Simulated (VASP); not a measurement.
# Zn2SeS (R3m) in VASP: single point with LDA

Aim: the single point of Zn2SeS with LDA.

Program: VASP 6.6.1. These are calculated values, not measurements. Logs are shortened: lines on timing, memory, paths and dates and some standing lists are left out, and cuts for length are marked.

**1. The cell of the first run**

The structure is trigonal, space group R3m (No. 160). Conventional cell: a = 3.908 Å, b = 3.908 Å, c = 19.151 Å, α = 90.00°, β = 90.00°, γ = 120.00°. Zn (site symmetry 3m) has 1 S at 2.33 Å and 3 Se at 2.42 Å within 3.1 Å. Within 3.1 Å of Zn (site symmetry 3m) lie 3 S at 2.37 Å and 1 Se at 2.45 Å. Within 3.2 Å of Se (site symmetry 3m) lie 4 Zn at 2.42 to 2.45 Å. S (site symmetry 3m) has 4 Zn at 2.33 to 2.37 Å within 3.1 Å.

**2. Single point, LDA**

The input, INCAR:

```
SYSTEM = Zn2SeS
PREC = Accurate ; ENCUT = 500
EDIFF = 1E-6 ; ISMEAR = -1
SIGMA = 0.01 ; LREAL = .FALSE.
LASPH = .TRUE. ; NELM = 120
ALGO = Normal ; ISIF = 2
LWAVE = .FALSE. ; LCHARG = .FALSE.
GGA = CA ; NBANDS = 26
GGA_COMPAT = .FALSE.
```

The input, KPOINTS:

```
Automatic mesh
0
G
  7 7 7
  0 0 0
```

The input, POSCAR:

```
Zn2SeS
1.0
    1.9537500000      1.1280000000      6.3836500000
   -1.9537500000      1.1280000000      6.3836500000
    0.0000000000     -2.2560000000      6.3836500000
Zn Se S
2 1 1
Direct
    0.0037400000      0.0037400000      0.0037400000
    0.4963800000      0.4963800000      0.4963800000
    0.6245300000      0.6245300000      0.6245300000
    0.1253500000      0.1253500000      0.1253500000
```

Potentials or basis: VASP PAW LDA potentials, release 64 (Zn, Se, S).

Command:

```console
cat potpaw_LDA.64/Zn/POTCAR potpaw_LDA.64/Se/POTCAR potpaw_LDA.64/S/POTCAR > POTCAR
mpirun -np 1 vasp_std > vasp.out
```

OUTCAR:

```text
SYSTEM = Zn2SeS
   PREC = Accurate
   ENCUT = 500
   EDIFF = 1E-6
   ISMEAR = -1
   LREAL = .FALSE.
   LASPH = .TRUE.
   NELM = 120
   ISIF = 2
   GGA = CA

 ion  position               nearest neighbor table
   1  0.004  0.004  0.004-   4 2.33   3 2.42   3 2.42   3 2.42
   2  0.496  0.496  0.496-   4 2.37   4 2.37   4 2.37   3 2.45
   3  0.625  0.625  0.625-   1 2.42   1 2.42   1 2.42   2 2.45
   4  0.125  0.125  0.125-   1 2.33   2 2.37   2 2.37   2 2.37

  LATTYP: Found a trigonal (rhomboedric) cell.
 ALAT       =     6.7705620435
 COS(alpha) =     0.8334596105

  Lattice vectors:

 A1 = (   1.9537500000,   1.1280000000,   6.3836500000)
 A2 = (  -1.9537500000,   1.1280000000,   6.3836500000)
 A3 = (   0.0000000000,  -2.2560000000,   6.3836500000)

Analysis of symmetry for initial positions (statically):
=====================================================================
 Subroutine PRICEL returns:
 Original cell was already a primitive cell.

 Routine SETGRP: Setting up the symmetry group for a
 trigonal (rhombohedral) supercell.

 Subroutine GETGRP returns: Found  6 space group operations
 (whereof  6 operations were pure point group operations)
 out of a pool of 12 trial point group operations.

The static configuration has the point symmetry C_3v.

Analysis of symmetry for dynamics (positions and initial velocities):
=====================================================================
 Subroutine PRICEL returns:
 Original cell was already a primitive cell.

 Routine SETGRP: Setting up the symmetry group for a
 trigonal (rhombohedral) supercell.

 Subroutine GETGRP returns: Found  6 space group operations
 (whereof  6 operations were pure point group operations)
 out of a pool of 12 trial point group operations.

The dynamic configuration has the point symmetry C_3v.

 Subroutine INISYM returns: Found  6 space group operations
 (whereof  6 operations are pure point group operations),
 and found     1 'primitive' translations

----------------------------------------------------------------------------------------

                                     Primitive cell

  volume of cell :      84.4109

  direct lattice vectors                    reciprocal lattice vectors
     1.953750000  1.128000000  6.383650000     0.255918106  0.147754137  0.052216731
    -1.953750000  1.128000000  6.383650000    -0.255918106  0.147754137  0.052216731
     0.000000000 -2.256000000  6.383650000     0.000000000 -0.295508274  0.052216731

  length of vectors
     6.770562044  6.770562044  6.770562999     0.300086569  0.300086569  0.300086199

  position of ions in fractional coordinates (direct lattice)
     0.003740000  0.003740000  0.003740000
     0.496380000  0.496380000  0.496380000
     0.624530000  0.624530000  0.624530000
     0.125350000  0.125350000  0.125350000

  ion indices of the primitive-cell ions
   primitive index   ion index
                 1           1
                 2           2
                 3           3
                 4           4

----------------------------------------------------------------------------------------

 KPOINTS: Automatic mesh

Automatic generation of k-mesh.
 Grid dimensions read from file:
 generate k-points for:    7    7    7

 Generating k-lattice:

  Cartesian coordinates                     Fractional coordinates (reciprocal lattice)
     0.036559729  0.021107734  0.007459533     0.142857143 -0.000000000  0.000000000
    -0.036559729  0.021107734  0.007459533    -0.000000000  0.142857143  0.000000000
     0.000000000 -0.042215468  0.007459533     0.000000000  0.000000000  0.142857143

  Length of vectors
     0.042869510  0.042869510  0.042869457

  Shift w.r.t. Gamma in fractional coordinates (k-lattice)
     0.000000000  0.000000000  0.000000000

 Subroutine IBZKPT returns following result:
 ===========================================

 Found     44 irreducible k-points:

 Following reciprocal coordinates:
            Coordinates               Weight
  0.000000  0.000000  0.000000      1.000000
  0.142857 -0.000000  0.000000      6.000000
  0.285714 -0.000000 -0.000000      6.000000
  0.428571 -0.000000 -0.000000      6.000000
  0.142857  0.142857  0.000000      6.000000
  0.285714  0.142857 -0.000000     12.000000
[... 16 lines left out ...]
  0.285714  0.285714  0.142857      6.000000
  0.428571  0.285714  0.142857     12.000000
 [... further k-points ...]
   k-points           NKPTS =     44   k-points in BZ     NKDIM =     44   number of bands    NBANDS=     26
   number of dos      NEDOS =    301   number of ions     NIONS =      4
   total plane-waves  NPLWV = 125000
   dimension x,y,z NGX =    50 NGY =   50 NGZ =   50
   dimension x,y,z NGXF=   100 NGYF=  100 NGZF=  100
   ions per type =               2   1   1
   NGX,Y,Z   is equivalent  to a cutoff of  12.28, 12.28, 12.28 a.u.
   NGXF,Y,Z  is equivalent  to a cutoff of  24.55, 24.55, 24.55 a.u.
 SYSTEM =  Zn2SeS
   PREC   = accura    normal or accurate (medium, high low for compatibility)
   ISTART =      0    job   : 0-new  1-cont  2-samecut
   ICHARG =      2    charge: 1-file 2-atom 10-const
   ISPIN  =      1    spin polarized calculation?
   LNONCOLLINEAR =      F non collinear calculations
   LSORBIT =      F    spin-orbit coupling
   LASPH  =      T    aspherical Exc in radial PAW
   ENCUT  =  500.0 eV  36.75 Ry    6.06 a.u.  12.34 12.34 12.34*2*pi/ulx,y,z
   NELM   =    120;   NELMIN=  2; NELMDL= -5     # of ELM steps
   EDIFF  = 0.1E-05   stopping-criterion for ELM
   LREAL  =      F    real-space projection
   EDIFFG = 0.1E-04   stopping-criterion for IOM
   NSW    =      0    number of steps for IOM
   IBRION =     -1    ionic relax: 0-MD 1-quasi-New 2-CG
   NFREE  =      0    steps in history (QN), initial steepest desc. (CG)
   ISIF   =      2    stress and relaxation
   ISYM   =      2    0-nonsym 1-usesym 2-fastsym
   POTIM  = 0.5000    time-step for ionic-motion
   TEBEG  =    0.0;   TEEND  =   0.0 temperature during run
   PSTRESS=    0.0 pullay stress
   NELECT =      36.0000    total number of electrons
   NUPDOWN=      -1.0000    fix difference up-down
   EMIN   =  10.00;   EMAX   =-10.00  energy-range for DOS
   EFERMI =   0.00;   METHOD = LEGACY
   ISMEAR =    -1;   SIGMA  =   0.01  broadening in eV -4-tet -1-fermi 0-gaus
   EFERMI_NEDOS =   21; number of points for ismear=-14 and -15
   IALGO  =     38    algorithm
   IMIX   =      4    mixing-type and parameters
     AMIX     =   0.40;   BMIX     =  1.00
     AMIX_MAG =   1.60;   BMIX_MAG =  1.00
  volume/ion in A,a.u.               =      21.10       142.41
  Fermi-wavevector in a.u.,A,eV,Ry     =   1.232280  2.328672 20.660649  1.518515
  Thomas-Fermi vector in A             =   2.367057
   LORBIT       =      0    0 simple, 1 ext, 2 COOP (PROOUT), +10 PAW based schemes
   GGA     = CA    functional components
   LHFCALC =     F    Hartree Fock is set to
   AEXX    =    0.0000 exact exchange contribution
   IVDW    =     0    specifies the selected vdW correction
   LEPSILON=     F    determine dielectric tensor
   LRPA    =     F    only Hartree local field effects (RPA)
 non-spin polarized calculation
  energy-cutoff  :      500.00
  volume of cell :       84.41
 maximum number of plane-waves:      2164
 NGX is ok and might be reduce to    50
   NGX = 25   NGY = 25   NGZ = 25

 number of electron      35.9999994 magnetization

 Free energy of the ion-electron system (eV)
  ---------------------------------------------------
  ext. energy  EPLUGINS =         0.00000000
  ---------------------------------------------------
  free energy    TOTEN  =       -15.48458797 eV

  energy without entropy =      -15.48458797  energy(sigma->0) =      -15.48458797

 E-fermi :   2.1735     XC(G=0):  -9.8892

 val. band max:        1.9107042792   @ k =   0.0000   0.0000   0.0000
 cond. band min:       3.1884886875   @ k =   0.0000   0.0000   0.0000
 fundamental gap:      1.2777844083
 Fermi energy:         2.1735113597

 k-point     1 :       0.0000    0.0000    0.0000
  band No.  band energies     occupation
      1     -11.4766      2.00000
      2     -10.5935      2.00000
      3      -4.9055      2.00000
      4      -4.9055      2.00000
      5      -4.8651      2.00000
      6      -4.7130      2.00000
[... 18 lines left out ...]
     25       8.3201      0.00000
     26      10.2676      0.00000

 k-point     2 :       0.1429   -0.0000    0.0000
  band No.  band energies     occupation
      1     -11.3432      2.00000
      2     -10.5294      2.00000
      3      -4.9047      2.00000
      4      -4.8750      2.00000
      5      -4.8427      2.00000
      6      -4.7140      2.00000
[... 18 lines left out ...]
     25       8.8957      0.00000
     26      10.2910      0.00000

 k-point     3 :       0.2857   -0.0000   -0.0000
  band No.  band energies     occupation
      1     -10.9964      2.00000
      2     -10.4007      2.00000
      3      -4.8840      2.00000
      4      -4.8040      2.00000
      5      -4.7774      2.00000
      6      -4.7166      2.00000
[... 18 lines left out ...]
     25       9.9624      0.00000
     26      10.1223      0.00000

 k-point     4 :       0.4286   -0.0000   -0.0000
  band No.  band energies     occupation
      1     -10.6006      2.00000
      2     -10.3766      2.00000
      3      -4.8420      2.00000
      4      -4.7428      2.00000
      5      -4.7328      2.00000
      6      -4.6276      2.00000
[... 18 lines left out ...]
     25       9.9394      0.00000
     26      10.4538      0.00000

 k-point     5 :       0.1429    0.1429    0.0000
  band No.  band energies     occupation
      1     -11.3325      2.00000
      2     -10.5440      2.00000
      3      -4.8981      2.00000
      4      -4.8773      2.00000
      5      -4.8454      2.00000
      6      -4.7131      2.00000
[... 18 lines left out ...]
     25       9.0011      0.00000
     26      10.0299      0.00000

 k-point     6 :       0.2857    0.1429   -0.0000
  band No.  band energies     occupation
      1     -11.0849      2.00000
      2     -10.4534      2.00000
      3      -4.8757      2.00000
      4      -4.8340      2.00000
      5      -4.8029      2.00000
      6      -4.7023      2.00000
[... 427 lines left out ...]
 k-point    21 :      -0.2857    0.1429    0.1429
  band No.  band energies     occupation
      1     -10.6484      2.00000
      2     -10.3209      2.00000
      3      -4.8395      2.00000
      4      -4.7604      2.00000
      5      -4.7354      2.00000
      6      -4.5987      2.00000
[... 18 lines left out ...]
     25      10.7338      0.00000
     26      11.3849      0.00000

 k-point    22 :      -0.1429    0.1429    0.1429
  band No.  band energies     occupation
      1     -11.0143      2.00000
      2     -10.3766      2.00000
      3      -4.8645      2.00000
      4      -4.8161      2.00000
      5      -4.7879      2.00000
      6      -4.7164      2.00000
[... 18 lines left out ...]
     25      10.0090      0.00000
     26      10.4333      0.00000

 k-point    23 :       0.2857    0.2857    0.1429
  band No.  band energies     occupation
      1     -11.2536      2.00000
      2     -10.6476      2.00000
      3      -4.8916      2.00000
      4      -4.8723      2.00000
      5      -4.8437      2.00000
      6      -4.7106      2.00000
[... 18 lines left out ...]
     25       9.1428      0.00000
     26       9.3218      0.00000

 k-point    24 :       0.4286    0.2857    0.1429
  band No.  band energies     occupation
      1     -10.9969      2.00000
      2     -10.5601      2.00000
      3      -4.8784      2.00000
      4      -4.8319      2.00000
      5      -4.7884      2.00000
      6      -4.6982      2.00000
[... 18 lines left out ...]
     25       9.2246      0.00000
     26      10.4528      0.00000

 [... further k-points ...]

------------------------ aborting loop because EDIFF is reached ----------------------------------------

  FORCE on cell =-STRESS in cart. coord.  units (eV):
  Direction    XX          YY          ZZ          XY          YZ          ZX
  --------------------------------------------------------------------------------------
  -------------------------------------------------------------------------------------
  Total       -1.7193483     -1.7193541     -1.7208787      0.0000000      0.0000000     -0.0000000
  in kB      -32.6344303    -32.6345409    -32.6634792      0.0000000      0.0000000     -0.0000000
  external PRESSURE =     -32.6441501 kB  Pullay stress =       0.0000000 kB

 VOLUME and BASIS-vectors are now :
 -----------------------------------------------------------------------------
  energy-cutoff  :      500.00
  volume of cell :       84.41
      direct lattice vectors                 reciprocal lattice vectors
     1.953750000  1.128000000  6.383650000     0.255918106  0.147754137  0.052216731
    -1.953750000  1.128000000  6.383650000    -0.255918106  0.147754137  0.052216731
     0.000000000 -2.256000000  6.383650000     0.000000000 -0.295508274  0.052216731

 POSITION                                       TOTAL-FORCE (eV/Angst)
 -----------------------------------------------------------------------------------
      0.00000      0.00000      0.07162         0.000000      0.000000      0.012175
      0.00000      0.00000      9.50615         0.000000      0.000000     -0.002428
      0.00000      0.00000     11.96034         0.000000      0.000000      0.001044
      0.00000      0.00000      2.40057         0.000000     -0.000000     -0.010791
 -----------------------------------------------------------------------------------
    total drift:                               -0.000000     -0.000224      0.000243

  FREE ENERGIE OF THE ION-ELECTRON SYSTEM (eV)
  ---------------------------------------------------
  free  energy   TOTEN  =       -15.4845879733 eV

  energy  without entropy=      -15.4845879733  energy(sigma->0) =      -15.48458797
```

Wall time 5.2 min (1 thread of Intel Xeon 8481C, shared host); peak memory 0.32 GiB.

Results:

- Free energy: -15.4846 eV
- Pressure: -3.3 GPa
- Largest force: 0.012 eV/Å
- Band gap on the k mesh: 1.28 eV

Forces on the atoms (eV/Å):
```
Zn   0.000  0.000  0.012
Zn   0.000  0.000 -0.002
Se   0.000  0.000  0.001
S    0.000  0.000 -0.011
```

Levels at points of the mesh, in eV from the valence-band top:
```tsv
k point	band 16	band 17	band 18	band 19	band 20	band 21
(0.00, 0.00, 0.00)	-0.19	0.00	0.00	1.28	2.65	5.78
```

Caveat: the cell stands under tension.
